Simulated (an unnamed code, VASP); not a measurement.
**MgTe: VASP beside the unnamed code**

One calculation is typed for both programs; each brings its own data sets and cutoff. How far apart do they land?

Method: plane waves, with VASP 6.6.1 beside it; single point at PBE, dielectric response at PBE and single point at PBE, spin-orbit coupling, in the unnamed code.

### Step 1. Starting point

The structure is hexagonal, space group P6_3mc (No. 186). Conventional cell: a = 4.520 Å, b = 4.520 Å, c = 7.330 Å, α = 90.00°, β = 90.00°, γ = 120.00°. Te has 4 Mg at 2.74 to 2.82 Å nearest. Mg has 4 Te at 2.74 to 2.82 Å nearest. Farther neighbours and most contacts between anions are not listed.

### Step 2. VASP: single point, PBE

With cell and atoms fixed, the geometry can't cause a difference; cores, projectors, grids and the points listed under the comparison can.

Lines of VASP's logs that name or quote its potential files are left out.

The input, INCAR:

```
SYSTEM = MgTe
PREC = Accurate
ENCUT = 400
EDIFF = 1E-07
NELM = 100
ISMEAR = 0
SIGMA = 0.05
LREAL = .FALSE.
ALGO = Normal
GGA = PE
NBANDS = 14
LORBIT = 11
LWAVE = .FALSE.
LCHARG = .FALSE.
KPAR = 4
```

The input, POSCAR:

```
MgTe
1.0
    4.5200000000      0.0000000000      0.0000000000
   -2.2600000000      3.9144348251      0.0000000000
    0.0000000000      0.0000000000      7.3300000000
Te Mg
2 2
Direct
    0.6666666667      0.3333333333      0.8850000000
    0.3333333333      0.6666666667      0.3850000000
    0.6666666667      0.3333333333      0.5000000000
    0.3333333333      0.6666666667      0.0000000000
```

The input, KPOINTS:

```
Automatic mesh
0
Gamma
6 6 3
0 0 0
```

PAW data sets: Te and Mg (PBE family, release 64).

On the command line:

```console
$ mpirun -np 4 vasp_std
```

Numbers of over 12 decimals in the logs are rounded to 6 here.

The program printed:

```text
[banner, memory and clock lines left out]
running    4 mpi-ranks, on    1 nodes
 distrk:  each k-point on    1 cores,    4 groups
 distr:  one band on    1 cores,    1 groups

 POSCAR found type information on POSCAR TeMg
 POSCAR found :  2 types and       4 ions
 LDA part: xc-table for (Slater+PW92), standard interpolation
 POSCAR, INCAR and KPOINTS ok, starting setup
 FFT: planning ... GRIDC
 FFT: planning ... GRID_SOFT
 FFT: planning ... GRID
 WAVECAR not read
 entering main loop
       N       E                     dE             d eps       ncg     rms          rms(c)
DAV:   1     0.475536094128E+02    0.47554E+02   -0.44842E+03   392   0.699E+02
DAV:   2    -0.937176650077E+01   -0.56925E+02   -0.51876E+02   552   0.114E+02
DAV:   3    -0.130386434132E+02   -0.36669E+01   -0.36472E+01   536   0.309E+01
DAV:   4    -0.131038342944E+02   -0.65191E-01   -0.65185E-01   508   0.527E+00
DAV:   5    -0.131047793240E+02   -0.94503E-03   -0.94501E-03   544   0.629E-01    0.416E+00
DAV:   6    -0.127773173803E+02    0.32746E+00   -0.44036E-01   428   0.292E+00    0.286E+00
DAV:   7    -0.127309992107E+02    0.46318E-01   -0.33034E-01   464   0.259E+00    0.127E+00
DAV:   8    -0.127359917910E+02   -0.49926E-02   -0.17705E-02   410   0.716E-01    0.215E-01
DAV:   9    -0.127359699372E+02    0.21854E-04   -0.44279E-04   500   0.140E-01    0.109E-01
DAV:  10    -0.127363019274E+02   -0.33199E-03   -0.55007E-04   416   0.132E-01    0.401E-02
DAV:  11    -0.127362928005E+02    0.91269E-05   -0.24408E-05   488   0.238E-02    0.146E-02
DAV:  12    -0.127362972506E+02   -0.44501E-05   -0.90930E-06   440   0.164E-02    0.663E-03
DAV:  13    -0.127362976611E+02   -0.41055E-06   -0.43756E-07   536   0.366E-03    0.223E-03
DAV:  14    -0.127362977129E+02   -0.51714E-07   -0.36245E-08   322   0.108E-03
   1 F= -.12736298E+02 E0= -.12736298E+02  d E =-.144378E-12
```

OUTCAR, selected parts (step 2):

```text
ion  position               nearest neighbor table
   1  0.667  0.333  0.885-   4 2.74   4 2.74   4 2.74   3 2.82
   2  0.333  0.667  0.385-   3 2.74   3 2.74   3 2.74   4 2.82
   3  0.667  0.333  0.500-   2 2.74   2 2.74   2 2.74   1 2.82
   4  0.333  0.667  0.000-   1 2.74   1 2.74   1 2.74   2 2.82

  LATTYP: Found a hexagonal cell.
 ALAT       =     4.5200000000
 C/A-ratio  =     1.6216814159

 Subroutine GETGRP returns: Found 12 space group operations
 (whereof  6 operations were pure point group operations)

The static configuration has the point symmetry C_3v.
 The point group associated with its full space group is C_6v.

 Found     14 irreducible k-points:

   k-points           NKPTS =     14   k-points in BZ     NKDIM =     14   number of bands    NBANDS=     14

   dimension x,y,z NGX =    30 NGY =   30 NGZ =   48
   dimension x,y,z NGXF=    60 NGYF=   60 NGZF=   96

   ENCUT  =  400.0 eV  29.40 Ry    5.42 a.u.   7.37  7.37 11.95*2*pi/ulx,y,z

   NELECT =      16.0000    total number of electrons

 k-points in reciprocal lattice and weights: Automatic mesh
   0.00000000  0.00000000  0.00000000       0.009
   0.16666667  0.00000000  0.00000000       0.056
   0.33333333 -0.00000000  0.00000000       0.056
   0.50000000 -0.00000000  0.00000000       0.028
   0.16666667  0.16666667  0.00000000       0.056
   0.33333333  0.16666667  0.00000000       0.111
   0.33333333  0.33333333  0.00000000       0.019
   0.00000000  0.00000000  0.33333333       0.019
   0.16666667  0.00000000  0.33333333       0.111
[...]
0.33333333  0.16666667  0.33333333       0.222
   0.33333333  0.33333333  0.33333333       0.037

 average (electrostatic) potential at core
       1 -90.5523       2 -90.5523       3 -38.7236       4 -38.7236

 E-fermi :   2.5237

 k-point     1 :       0.0000    0.0000    0.0000
  band No.  band energies     occupation
    ...
      4       1.6372      2.00000
      5       1.6372      2.00000
      6       2.1411      2.00000
      7       2.1411      2.00000
      8       2.2928      2.00000
      9       4.8452      0.00000
     10       5.1910      0.00000
     11       7.4842      0.00000
     12       7.4842      0.00000
     13       7.8992      0.00000
    ...

 k-point     2 :       0.1667    0.0000    0.0000
  band No.  band energies     occupation
    ...
      4       0.7494      2.00000
      5       1.1895      2.00000
      6       1.3950      2.00000
      7       2.0333      2.00000
      8       2.1518      2.00000
      9       5.7540      0.00000
     10       5.9188      0.00000
     11       7.2457      0.00000
     12       7.7930      0.00000
     13       7.8991      0.00000
    ...

 k-point     3 :       0.3333   -0.0000    0.0000
  band No.  band energies     occupation
    ...
      4      -0.2048      2.00000
      5       0.0253      2.00000
      6       1.0227      2.00000
      7       1.6796      2.00000
      8       1.7966      2.00000
      9       5.5674      0.00000
     10       6.2355      0.00000
     11       6.8604      0.00000
     12       7.9375      0.00000
     13       8.1925      0.00000
    ...

  Total        2.3219086      2.3219086      1.2034500      0.0000000      0.0000000      0.0000000
  in kB       28.6842984     28.6842984     14.8671309      0.0000000      0.0000000      0.0000000
  external PRESSURE =      24.0785759 kB  Pullay stress =       0.0000000 kB

  energy-cutoff  :      400.00
  volume of cell :      129.69
      direct lattice vectors                 reciprocal lattice vectors
     4.520000000  0.000000000  0.000000000     0.221238938  0.127732360  0.000000000
    -2.260000000  3.914434825  0.000000000     0.000000000  0.255464721  0.000000000
     0.000000000  0.000000000  7.330000000     0.000000000  0.000000000  0.136425648

 POSITION                                       TOTAL-FORCE (eV/Angst)
 -----------------------------------------------------------------------------------
      2.26000      1.30481      6.48705         0.000000      0.000000     -0.235287
     -0.00000      2.60962      2.82205         0.000000     -0.000000     -0.235287
      2.26000      1.30481      3.66500        -0.000000      0.000000      0.235287
     -0.00000      2.60962      0.00000         0.000000     -0.000000      0.235287
 -----------------------------------------------------------------------------------
    total drift:                               -0.000000     -0.000000      0.000051

  FREE ENERGIE OF THE ION-ELECTRON SYSTEM (eV)
  ---------------------------------------------------
  free  energy   TOTEN  =       -12.7362977129 eV

  energy  without entropy=      -12.7362977129  energy(sigma->0) =      -12.73629771

 total charge
# of ion       s       p       d       tot
------------------------------------------
    1        1.335   2.175   0.010   3.521
    2        1.335   2.175   0.010   3.521
    3        0.177   0.136   0.026   0.338
    4        0.177   0.136   0.026   0.338
--------------------------------------------------
tot          3.025   4.622   0.073   7.719

[... 3 further parts left out ...]
```

The run ends at a pressure of 2.41 GPa, with forces up to 0.24 eV/Å.

### Step 3. The unnamed code: single point, PBE

The unnamed code runs on its default PAW (the set named soft_2) files.

The same cell, functional, mesh and smearing now go to the unnamed code, which takes its cutoff from its data sets.

The input, input.yaml:

```yaml
crystal:
  lattice:
    - [4.52, 0.0, 0.0]
    - [-2.26, 3.9144348251, 0.0]
    - [0.0, 0.0, 7.33]
  atoms:
    - { symbol: Te, position: [0.6666666667, 0.3333333333, 0.885] }
    - { symbol: Te, position: [0.3333333333, 0.6666666667, 0.385] }
    - { symbol: Mg, position: [0.6666666667, 0.3333333333, 0.5] }
    - { symbol: Mg, position: [0.3333333333, 0.6666666667, 0.0] }
hamiltonian:
  xc: pbe
  pseudopotentials: { kind: paw }
kpoints:
  mp_grid: { grid: [6, 6, 3] }
scf:
  occupations: { method: gaussian, width: 0.05 }
  n_extra_bands: 5
output:
  forces: true
  stress: true
  eigenvalues: true
```

On the command line:

```console
$ dft run input.yaml --threads 2 --pin off --max-ram 4608MiB --backend cpu --events-out ev --progress --plain --runs-dir out
```

The program printed:

```text
scf.n_extra_bands = 5 over 26 filled bands (N_el = 52.0): the run solves 31 bands
Engine: dft, aarch64-unknown-linux-gnu
Pseudopotentials: kind: paw
Pseudopotential: Te, paw, valence charge 16, recommended cutoff 420 eV (normal), Te.paw
Pseudopotential: Mg, paw, valence charge 10, recommended cutoff 420 eV (normal), Mg.paw
Functional definition: PBE
  parameter kappa = 0.804
  parameter beta = 0.066725
  exchange = pbe_x(kappa = kappa, mu = beta*pi^2/3)
  correlation = pbe_c(beta = beta)
Crystal: 4 atoms, lattice volume = 129.691 Å³
Basis set: ecut = 420 eV, 2539 PW (Γ), exchange–correlation on 64×64×100 points (8 copies of the dense FFT grid, shifted against one another)
Bands: 31, of which v1, the nominal top of the filled ones, is band 26 counted from 1 (25 counted from 0)
Symmetry: 12 space group operations
Space group: P63mc (ITA 186), of the structure as read, at distance tolerance 5.1e-5 Å
k-points: 14 of 108 (time reversal used)
Non-local potential: Te, projectors of the file, l = 0: 2, l = 1: 2, l = 2: 2, l = 3: 2
Non-local potential: Mg, projectors of the file, l = 0: 3, l = 1: 2, l = 2: 1
PAW form: soft (Blöchl's): semilocal exchange-correlation on the pseudo side does not see the compensation charge
PAW one-centre angular grid: Te, 590 points (default); XC on 64 Gauss nodes
PAW one-centre angular grid: Mg, 110 points (default); XC on 64 Gauss nodes
Initial density: superposition of atomic densities (neutral atoms: chi_scale 0, normalization atom), corrected by the library's trained network
Initial wavefunctions: pseudopotential atomic-orbital guess
Functional: x = pbe(κ = 0.804, μ = 0.219515), c = pbe(β = 0.066725)
SCF iter   1: F=—  HF=-17810.979253 eV  |F-HF|=—  |Δ(HF+E_count)|=         —  Δρ=7.72e-4  dr2=1.42e-3  ethr=1.77e-3  ⟨swp⟩=8.0  Hψ=2112  notcnv=0
preconditioner: auto → Resta (q_TF=auto, 2.343 Å⁻¹)  ε∞=3.4  [insulator: Δε(μ)=2.552 eV  Ē_g=8.413 eV  σ=0.050 eV  W_gap=1.00  n_scr=22 (ndim 8)  ℏωp=13.0 eV  f_vac=0.097  D(μ)=0.00/eV (n_scr^D=0)  ε∞_Penn≈3.4]
SCF iter   2: F=—  HF=-17810.976829 eV  |F-HF|=—  |Δ(HF+E_count)|=   2.42e-3  Δρ=4.86e-4  dr2=6.51e-4  ethr=2.74e-6  ⟨swp⟩=2.8  Hψ=870  notcnv=0
SCF iter   3: F=—  HF=-17810.976766 eV  |F-HF|=—  |Δ(HF+E_count)|=   6.32e-5  Δρ=2.27e-4  dr2=5.36e-5  ethr=1.25e-6  ⟨swp⟩=3.1  Hψ=753  notcnv=0
SCF iter   4: F=—  HF=-17810.976780 eV  |F-HF|=—  |Δ(HF+E_count)|=   1.37e-5  Δρ=1.02e-4  dr2=1.37e-5  ethr=1.03e-7  ⟨swp⟩=2.0  Hψ=729  notcnv=0
SCF iter   5: F=—  HF=-17810.976779 eV  |F-HF|=—  |Δ(HF+E_count)|=   6.91e-7  Δρ=1.68e-5  dr2=6.35e-7  ethr=2.63e-8  ⟨swp⟩=2.1  Hψ=770  notcnv=0
SCF iter   6: F=-17810.976780 eV  HF=-17810.976780 eV  |F-HF|=2.13e-8  |Δ(HF+E_count)|=   8.21e-7  Δρ=4.45e-6  dr2=3.00e-8  ethr=1.92e-10  ⟨swp⟩=9.6  Hψ=2172  notcnv=0
SCF 1 converged in 6 iterations: F = -17810.976780 eV  dr2 = 3.00e-8
  greatest PAW one-centre occupation: 1.000 electrons in one spin orbital (limit 2), on the Mg atom at site 3 (counted from 0), in its partial waves of l = 0
SCF converged after 6 iterations
Free energy (F): -17810.976780 eV
Harris-Foulkes:  -17810.976780 eV  (|F-HF|=2.13e-8)
Internal energy: -17810.976780 eV  (E = F + TS)
E sigma→0 (E₀):  -17810.976780 eV
Fermi energy:    6.099834 eV
--- Per-component energies (eV) ---
  E_band       = -1316.383114
  E_kinetic    = 514.220471
  E_local      = -6541.923121  (includes V_loc(G=0)·N_el)
  E_nonlocal   = -428.059796
  E_hartree    = 3121.298835
  E_xc         = -307.274140
  E_vxc        = -284.093484  (∫ρ·V_xc dr)
  E_paw        = -9911.332565  (= ΣΔE_a)
  E_vpaw       = -819.137075  (= ΣTr[D̂ρ^β])
  E_aug_tail   = -0.000399  (compensation charges beyond the density's cutoff)
  E_ewald      = -4257.906065
  E_smearing   = -0.000000  (= −TS)
  E_closure    = 0.000000  (closes the sum)
  Σ components = -17810.976780   (vs F -17810.976780, Δ=0.00e0)
--- Forces (eV/Å), atoms counted from 1 ---
  atom   1  Te     0.00000000    -0.00000000    -0.23363611
  atom   2  Te    -0.00000000    -0.00000000    -0.23363611
  atom   3  Mg     0.00000000     0.00000000     0.23361423
  atom   4  Mg     0.00000000    -0.00000000     0.23361423
  max |Σ_I F_I| component: 4.38e-5 eV/Å
--- Stress (GPa, compression-positive) ---
        2.872774       0.000000       0.000000
        0.000000       2.872774      -0.000000
       -0.000000      -0.000000       1.497001
  P = ⅓ Tr σ = 2.4142 GPa (24.142 kbar)
--- Band table (eV; the first three rows and the last of 14) ---
  k-point 0: bands = [... 22 lower, 4.1668, 4.6677, 4.6677, 4.8192, 7.3805, 7.7337, 10.0364, 10.0364, ... 1 higher]
  k-point 1: bands = [... 22 lower, 4.2821, 4.2821, 4.5318, 4.5318, 8.0157, 8.2944, 10.1087, 10.1087, ... 1 higher]
  k-point 2: bands = [... 22 lower, 3.7199, 3.9260, 4.5608, 4.6790, 8.2886, 8.4615, 9.7914, 10.3420, ... 1 higher]
  k-point 13: bands = [... 22 lower, 2.4286, 2.9229, 3.9295, 3.9295, 9.0320, 9.0320, 9.1183, 10.6447, ... 1 higher]
```

Elapsed: 8.2 s, on 2 threads of Arm Neoverse N1, shared host; peak memory 0.31 GiB; 8.7 s of CPU time.

Reading the cycles: dr2 is the Hartree energy of the density residual (eV), the measure of convergence; HF is the Harris–Foulkes estimate of the energy, which meets the free energy F at convergence.

The run ends at a pressure of 2.41 GPa, with forces up to 0.23 eV/Å.

### Step 4. Differences

Known differences besides the potentials themselves: the data sets hold 52 valence electrons in the unnamed code (default PAW (the set named soft_2) files) and 16 in VASP; the cutoff is 420 eV in the unnamed code and 400 eV in VASP; VASP leaves aspherical gradient terms in its spheres out (LASPH is not set), the unnamed code keeps them. Total energies have different zeros and are not compared.

The two programs side by side:

```tsv
quantity	unnamed code	VASP	difference
pressure (GPa)	2.41	2.41	+0.01
gap on the k mesh (eV)	2.561	2.552	+0.009
```

Forces (eV/Å; atoms numbered as in POSCAR):

```tsv
atom	unnamed code x, y, z	VASP x, y, z
Te1	0.000, 0.000, -0.234	0.000, 0.000, -0.235
Te2	0.000, 0.000, -0.234	0.000, 0.000, -0.235
Mg3	0.000, 0.000, 0.234	0.000, 0.000, 0.235
Mg4	0.000, 0.000, 0.234	0.000, 0.000, 0.235
```

The forces differ by 1.0 meV/Å r.m.s., which is 0.7 % of the r.m.s. force of 0.14 eV/Å (both taken over all components). A gap on the mesh is an upper bound, since the band edges may lie between its points. The unnamed code's pressure holds a Pulay correction of 0.01 GPa; VASP's holds none.

### Step 5. Other set-ups

Further runs change the set-up of one program: the unnamed code's method, potentials or start, or VASP's data sets, cutoff or form of LDA. The table gives the unnamed code less VASP for each quantity, since a change that brings one quantity closer may part another.

```tsv
run	r.m.s. force difference (meV/Å)	pressure (GPa)	gap on the k mesh (eV)
as above	0.96	0.0063	0.0090
The unnamed code's all-electron LAPW method	0.81	0.0064	0.0049
```

The further unnamed-code run took 29 s on 2 threads of Arm Neoverse N1, shared host.

### Step 6. The unnamed code: dielectric response, PBE

The response to a field tests empty states and converges slowly with the mesh.

input.yaml, the sections that differ from step 3:

```yaml
kpoints:
  mp_grid: { grid: [8, 8, 5] }
scf:
  occupations: { method: fixed }
dielectric:
  method: response
# crystal, hamiltonian: as in step 3
# output: removed
```

The program printed:

```text
[...]
Crystal: 4 atoms, lattice volume = 129.691 Å³
Basis set: ecut = 420 eV, 2539 PW (Γ), exchange–correlation on 64×64×100 points (8 copies of the dense FFT grid, shifted against one another)
Bands: 32, of which v1, the nominal top of the filled ones, is band 26 counted from 1 (25 counted from 0)
Symmetry: 12 space group operations
k-points: 93 of 320 (irreducible under 2 space group operations, time reversal used)
[...]
-0.00000   -1.87155   -0.00000
[...]
site 2:
[...]
0.00000    0.00000    1.95090
    site 3:
         1.87155    0.00000   -0.00000
        -0.00000    1.87155    0.00000
         0.00000    0.00000    1.95090
  Z* charge neutrality: 3.554e-3 e pre-enforcement
  solved inside a basis spanned on kpoints, on 8×8×6 k-points, its susceptibility summed on 12×12×6: ε∞ is read to err by 2.3e-2, Z* by 1.9e-2 e (field_mesh: kpoints solves on kpoints); Z* is corrected for what the basis lacks
[key lines of the parts left out:]
SCF converged after 9 iterations
Free energy (F): -17810.979539 eV
Fermi energy:    4.817902 eV
```

The job ended after 4.6 min (2 threads; peak memory 1.6 GiB; 8.6 min of CPU time).

[end of part 1 of 2]

[Lines on the potential files, build, host, timing and source positions are cut from VASP's logs without a mark.]

[Logs are printed without paths, hosts, clocks, repeated set-up lines and the standing remarks that a program may print on its own settings, such as how far it seeks lower states.]

[Hosts, paths, dates, database ids (printed as entryN), source tags and the programs' standing remarks are cut or masked in the printed files.]
